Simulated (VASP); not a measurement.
# Ca2CuO3 (Immm) in VASP: notebook

Runs on Ca2CuO3. Level: LDA. Tasks: single point.

Program: VASP 6.6.1. These are calculated values, not measurements. Logs are shortened: lines on timing, memory, paths and dates and some standing lists are left out, and cuts for length are marked.

## Step 1: Starting point

The structure is orthorhombic, space group Immm (No. 71). Conventional cell: a = 3.262 Å, b = 3.758 Å, c = 12.288 Å, α = 90.00°, β = 90.00°, γ = 90.00°. Around Ca (site symmetry mm2) lie 7 O at 2.33 to 2.49 Å. Cu (site symmetry mmm) is surrounded by 4 O at 1.88 to 1.97 Å. O (site symmetry mm2) is surrounded by 1 Cu at 1.97 Å. O (site symmetry mmm) is surrounded by 2 Cu at 1.88 Å.

## Step 2: Single point, LDA, collinear spin, typed start

INCAR reads:

```
SYSTEM = Ca2CuO3
ALGO     = Normal         ! electronic algorithm
EDIFF    = 1E-7           ! SCF threshold, eV
ENCUT    = 520            ! plane-wave cutoff, eV
ISIF     = 2              ! what is computed and relaxed
ISMEAR   = 0              ! smearing method
ISPIN    = 2              ! spin polarisation
LASPH    = .TRUE.         ! aspherical terms in the spheres
LCHARG   = .FALSE.        ! write CHGCAR
LMAXMIX  = 4              ! l up to which the mixer works
LORBIT   = 11             ! projections on sites
LREAL    = .FALSE.        ! projectors in reciprocal space
LWAVE    = .FALSE.        ! write WAVECAR
MAGMOM   = 0 0 0 0 1 1 0 0 0 0 0 0 ! initial moments
NBANDS   = 65             ! bands
NELM     = 150            ! most SCF steps
NUPDOWN  = 2.0            ! fixed moment
PREC     = Accurate       ! precision mode
SIGMA    = 0.02           ! smearing width, eV
```

KPOINTS reads:

```
k-points
0
G
  8 4 4
  0 0 0
```

POSCAR reads:

```
Ca2CuO3
1.0
    3.2620000000      0.0000000000      0.0000000000
    0.0000000000      7.5160000000      0.0000000000
    1.6310000000      1.8790000000      6.1440000000
Ca Cu O
4 2 6
Direct
    0.6500000000      0.0750000000      0.7000000000
    0.6500000000      0.5750000000      0.7000000000
    0.3500000000      0.4250000000      0.3000000000
    0.3500000000      0.9250000000      0.3000000000
    0.0000000000      0.2500000000      0.0000000000
    0.0000000000      0.7500000000      0.0000000000
    0.8400000000      0.1700000000      0.3200000000
    0.8400000000      0.6700000000      0.3200000000
    0.1600000000      0.3300000000      0.6800000000
    0.1600000000      0.8300000000      0.6800000000
    0.0000000000      0.0000000000      0.0000000000
    0.0000000000      0.5000000000      0.0000000000
```

Potentials or basis: VASP PAW LDA potentials, release 64 (Ca_sv, Cu, O).

Started as:

```sh
$ cat potpaw_LDA.64/Ca_sv/POTCAR potpaw_LDA.64/Cu/POTCAR potpaw_LDA.64/O/POTCAR > POTCAR
$ mpirun -np 1 vasp_std > vasp.out
```

OUTCAR:

```text
SYSTEM = Ca2CuO3
   EDIFF = 1E-7
   ENCUT = 520
   ISIF = 2
   ISMEAR = 0
   ISPIN = 2
   LASPH = .TRUE.
   LORBIT = 11
   LREAL = .FALSE.
   NELM = 150
   NUPDOWN = 2.0
   PREC = Accurate

 ion  position               nearest neighbor table
   1  0.650  0.075  0.700-   7 2.33  11 2.46  11 2.46   9 2.49   9 2.49  10 2.49  10 2.49
   2  0.650  0.575  0.700-   8 2.33  12 2.46  12 2.46  10 2.49  10 2.49   9 2.49   9 2.49
   3  0.350  0.425  0.300-   9 2.33  12 2.46  12 2.46   7 2.49   7 2.49   8 2.49   8 2.49
   4  0.350  0.925  0.300-  10 2.33  11 2.46  11 2.46   8 2.49   8 2.49   7 2.49   7 2.49
   5  0.000  0.250  0.000-  11 1.88  12 1.88   7 1.97   9 1.97
   6  0.000  0.750  0.000-  11 1.88  12 1.88   8 1.97  10 1.97
   7  0.840  0.170  0.320-   5 1.97   1 2.33   3 2.49   3 2.49   4 2.49   4 2.49
   8  0.840  0.670  0.320-   6 1.97   2 2.33   4 2.49   4 2.49   3 2.49   3 2.49
   9  0.160  0.330  0.680-   5 1.97   3 2.33   1 2.49   1 2.49   2 2.49   2 2.49
  10  0.160  0.830  0.680-   6 1.97   4 2.33   2 2.49   2 2.49   1 2.49   1 2.49
  11  0.000  0.000  0.000-   5 1.88   6 1.88   4 2.46   1 2.46   1 2.46   4 2.46
  12  0.000  0.500  0.000-   5 1.88   6 1.88   3 2.46   2 2.46   2 2.46   3 2.46

  LATTYP: Found a base centered monoclinic cell.
 ALAT       =    12.8498057573
 B/A-ratio  =     0.2538559774
 C/A-ratio  =     0.5849115654
 COS(beta)  =    -0.2924557827

  Lattice vectors:

 A1 = (   1.6310000000,  -1.8790000000,  -6.1440000000)
 A2 = (  -1.6310000000,  -1.8790000000,  -6.1440000000)
 A3 = (   0.0000000000,   7.5160000000,   0.0000000000)

Analysis of symmetry for initial positions (statically):
=====================================================================
 Subroutine PRICEL returns following result:

  LATTYP: Found a body centered orthorhombic cell.
 ALAT       =     3.2620000000
 B/A-ratio  =     1.1520539546
 C/A-ratio  =     3.7670141018
[... 12 lines left out ...]
 Subroutine GETGRP returns: Found  4 space group operations
 (whereof  4 operations were pure point group operations)
 out of a pool of  4 trial point group operations.

The static configuration has the point symmetry C_2h.

Analysis of symmetry for dynamics (positions and initial velocities):
=====================================================================
 Subroutine PRICEL returns following result:

  LATTYP: Found a body centered orthorhombic cell.
 ALAT       =     3.2620000000
 B/A-ratio  =     1.1520539546
 C/A-ratio  =     3.7670141018
[... 12 lines left out ...]
 Subroutine GETGRP returns: Found  4 space group operations
 (whereof  4 operations were pure point group operations)
[... 218 lines left out ...]
      1     -34.5629      1.00000
      2     -34.5232      1.00000
      3     -34.5147      1.00000
      4     -34.5011      1.00000
      5     -16.5474      1.00000
      6     -16.4973      1.00000
[... 1525 lines left out ...]
     60      10.2253      0.00000
     61      10.4400      0.00000

 [... further k-points ...]

 spin component 2

 k-point     1 :       0.0000    0.0000    0.0000
  band No.  band energies     occupation
      1     -34.5597      1.00000
      2     -34.5203      1.00000
      3     -34.5118      1.00000
      4     -34.4983      1.00000
      5     -16.5152      1.00000
      6     -16.4599      1.00000
[... 1525 lines left out ...]
     60      10.2745      0.00000
     61      10.4754      0.00000

 [... further k-points ...]

 [bands above 61 left out]

------------------------ aborting loop because EDIFF is reached ----------------------------------------

  FORCE on cell =-STRESS in cart. coord.  units (eV):
  Direction    XX          YY          ZZ          XY          YZ          ZX
  --------------------------------------------------------------------------------------
  -------------------------------------------------------------------------------------
  Total       -5.5861365     -6.4781529     -6.5959326      0.0000000     -0.0008139      0.0000000
  in kB      -59.4155594    -68.9032713    -70.1560060      0.0000000     -0.0086565      0.0000000
  external PRESSURE =     -66.1582789 kB  Pullay stress =       0.0000000 kB

 VOLUME and BASIS-vectors are now :
 -----------------------------------------------------------------------------
  energy-cutoff  :      520.00
  volume of cell :      150.63
      direct lattice vectors                 reciprocal lattice vectors
     3.262000000  0.000000000  0.000000000     0.306560392  0.000000000 -0.081380208
     0.000000000  7.516000000  0.000000000     0.000000000  0.133049494 -0.040690104
     1.631000000  1.879000000  6.144000000     0.000000000  0.000000000  0.162760417

 POSITION                                       TOTAL-FORCE (eV/Angst)
 -----------------------------------------------------------------------------------
      3.26200      1.87900      4.30080         0.000000     -0.000101      0.042030
      3.26200      5.63700      4.30080         0.000000     -0.000101      0.042030
      1.63100      3.75800      1.84320         0.000000      0.000101     -0.042030
      1.63100      7.51600      1.84320         0.000000      0.000101     -0.042030
      0.00000      1.87900      0.00000        -0.000000      0.000000      0.000000
      0.00000      5.63700      0.00000         0.000000      0.000000      0.000000
      3.26200      1.87900      1.96608        -0.000000     -0.000090      0.210360
      3.26200      5.63700      1.96608        -0.000000     -0.000090      0.210360
      1.63100      3.75800      4.17792         0.000000      0.000090     -0.210360
      1.63100      7.51600      4.17792         0.000000      0.000090     -0.210360
      0.00000      0.00000      0.00000         0.000000     -0.000000      0.000000
      0.00000      3.75800      0.00000        -0.000000      0.000000      0.000000
 -----------------------------------------------------------------------------------
    total drift:                               -0.000000      0.000000     -0.000000

  FREE ENERGIE OF THE ION-ELECTRON SYSTEM (eV)
  ---------------------------------------------------
  free  energy   TOTEN  =       -79.5067157265 eV

  energy  without entropy=      -79.5065035403  energy(sigma->0) =      -79.50660963

 total charge

# of ion       s       p       d       tot
------------------------------------------
    1        2.033   5.863   0.291   8.187
    2        2.033   5.863   0.291   8.187
    3        2.033   5.863   0.291   8.187
    4        2.033   5.863   0.291   8.187
    5        0.427   0.470   9.109  10.006
    6        0.427   0.470   9.109  10.006
    7        1.543   3.405   0.000   4.948
    8        1.543   3.405   0.000   4.948
    9        1.543   3.405   0.000   4.948
   10        1.543   3.405   0.000   4.948
   11        1.539   3.459   0.000   4.998
   12        1.539   3.459   0.000   4.998
--------------------------------------------------
tot         18.236  44.931  19.380  82.548

 magnetization (x)

# of ion       s       p       d       tot
------------------------------------------
    1        0.000   0.001   0.001   0.003
    2        0.000   0.001   0.001   0.003
    3        0.000   0.001   0.001   0.003
    4        0.000   0.001   0.001   0.003
    5        0.008   0.009   0.528   0.545
    6        0.008   0.009   0.528   0.545
    7        0.006   0.115   0.000   0.120
    8        0.006   0.115   0.000   0.120
    9        0.006   0.115   0.000   0.120
   10        0.006   0.115   0.000   0.120
   11        0.014   0.136   0.000   0.150
   12        0.014   0.136   0.000   0.150
--------------------------------------------------
tot          0.068   0.753   1.063   1.884
```

OSZICAR:

```text
N       E                     dE             d eps       ncg     rms          rms(c)
DAV:   1     0.125370950216E+04    0.12537E+04   -0.45045E+04 14576   0.180E+03
DAV:   2     0.110098568230E+03   -0.11436E+04   -0.10722E+04 15444   0.505E+02
[... 10 lines left out ...]
DAV:  13    -0.795066834815E+02   -0.89957E-04   -0.13439E-03 23928   0.251E-01    0.643E-02
DAV:  14    -0.795067238418E+02   -0.40360E-04   -0.25880E-04 21792   0.279E-01    0.404E-02
DAV:  15    -0.795067173785E+02    0.64633E-05   -0.11095E-04 24464   0.212E-01    0.145E-02
DAV:  16    -0.795067164159E+02    0.96260E-06   -0.15683E-05 22136   0.238E-02    0.785E-03
DAV:  17    -0.795067158953E+02    0.52052E-06   -0.73266E-06 20280   0.166E-02    0.349E-03
DAV:  18    -0.795067157484E+02    0.14699E-06   -0.65786E-07 20640   0.101E-02    0.147E-03
DAV:  19    -0.795067157265E+02    0.21833E-07   -0.14799E-07 11920   0.253E-03
   1 F= -.79506716E+02 E0= -.79506610E+02  d E =-.212186E-03  mag=     2.0000
```

Wall time 15 min (1 thread of Intel Xeon 6975P-C (Granite Rapids), shared host); peak memory 0.75 GiB.

What came out:

```yaml
Free_energy: -79.5067 eV
Pressure: -6.6 GPa
Largest_force: 0.210 eV/Å
Net_moment: 2.00 μB per cell
Site_moments: Ca +0.00; Cu +0.55; O +0.12, +0.15 μB
Valence_electrons_inside_the_program's_atomic_spheres: Ca 8.19; Cu 10.01; O 4.95, 5.00
```

Forces on the atoms (eV/Å):
```
Ca   0.000  0.000  0.042
Ca   0.000  0.000  0.042
Ca   0.000  0.000 -0.042
Ca   0.000  0.000 -0.042
Cu   0.000  0.000  0.000
Cu   0.000  0.000  0.000
O    0.000  0.000  0.210
O    0.000  0.000  0.210
O    0.000  0.000 -0.210
O    0.000  0.000 -0.210
O    0.000  0.000  0.000
O    0.000  0.000  0.000
```

Caveat: the total moment is fixed, so each spin has its own Fermi level.

## Step 3: Single point, LDA

INCAR reads:

```
SYSTEM = Ca2CuO3
PREC = Accurate
ENCUT = 520
EDIFF = 1E-6
ISMEAR = 0
SIGMA = 0.02
LREAL = .FALSE.
LASPH = .TRUE.
NELM = 100
ALGO = Normal
ISIF = 2
LWAVE = .FALSE.
LCHARG = .FALSE.
NBANDS = 61
```

KPOINTS reads:

```
regular mesh
0
G
  8 4 4
  0 0 0
```

POSCAR is that of step 2.

Potentials or basis: VASP PAW LDA potentials, release 64 (Ca_sv, Cu, O).

Started as:

```sh
$ cat potpaw_LDA.64/Ca_sv/POTCAR potpaw_LDA.64/Cu/POTCAR potpaw_LDA.64/O/POTCAR > POTCAR
$ mpirun -np 1 vasp_std > vasp.out
```

It took 6.8 min on 1 thread of Intel Xeon 6975P-C (Granite Rapids), shared host; peak memory 0.49 GiB.

The run converged. Its results:

```yaml
Free_energy: -80.2792 eV
Pressure: -7.7 GPa
Largest_force: 0.138 eV/Å
Band_gap_on_the_k_mesh: none (metal or under the smearing width)
```

Forces in eV/Å, atoms in the order of the input:
```
Ca   0.000  0.000  0.138
Ca   0.000  0.000  0.138
Ca   0.000  0.000 -0.138
Ca   0.000  0.000 -0.138
Cu   0.000  0.000  0.000
Cu   0.000  0.000  0.000
O    0.000  0.000 -0.124
O    0.000  0.000 -0.124
O    0.000  0.000  0.124
O    0.000  0.000  0.124
O    0.000  0.000  0.000
O    0.000  0.000  0.000
```

Stress tensor (GPa, compression positive):
```
 -5.99   0.00   0.00
  0.00  -6.84   0.00
  0.00   0.00 -10.24
```

Levels at points of the mesh, in eV from the Fermi level:
```csv
k point,band 46,band 47,band 48,band 49,band 50,band 51,band 52,band 53
"(0.00, 0.00, 0.00)",-1.60,-1.52,-1.40,-1.21,0.57,1.80,2.98,3.43
"(0.50, 0.00, 0.00)",-1.69,-1.57,-1.44,-1.15,0.77,1.15,3.63,4.29
"(0.00, 0.50, 0.00)",-1.75,-1.59,-1.59,-0.19,-0.19,2.84,2.84,3.76
"(0.50, 0.50, 0.00)",-2.08,-1.74,-1.74,0.02,0.02,2.24,2.24,4.47
"(0.00, 0.00, 0.50)",-1.43,-1.40,-1.26,-1.21,0.57,2.19,3.75,4.04
"(0.00, 0.50, 0.50)",-1.81,-1.49,-1.49,0.04,0.04,2.92,2.92,4.20
```

Caveat: the run has no spin polarisation; semilocal functionals often make such compounds metallic where correlation or magnetic order opens a gap, which also shifts bond lengths. With open d or f shells a metallic result of LDA can be an artefact of self-interaction; +U or a hybrid may open a gap.
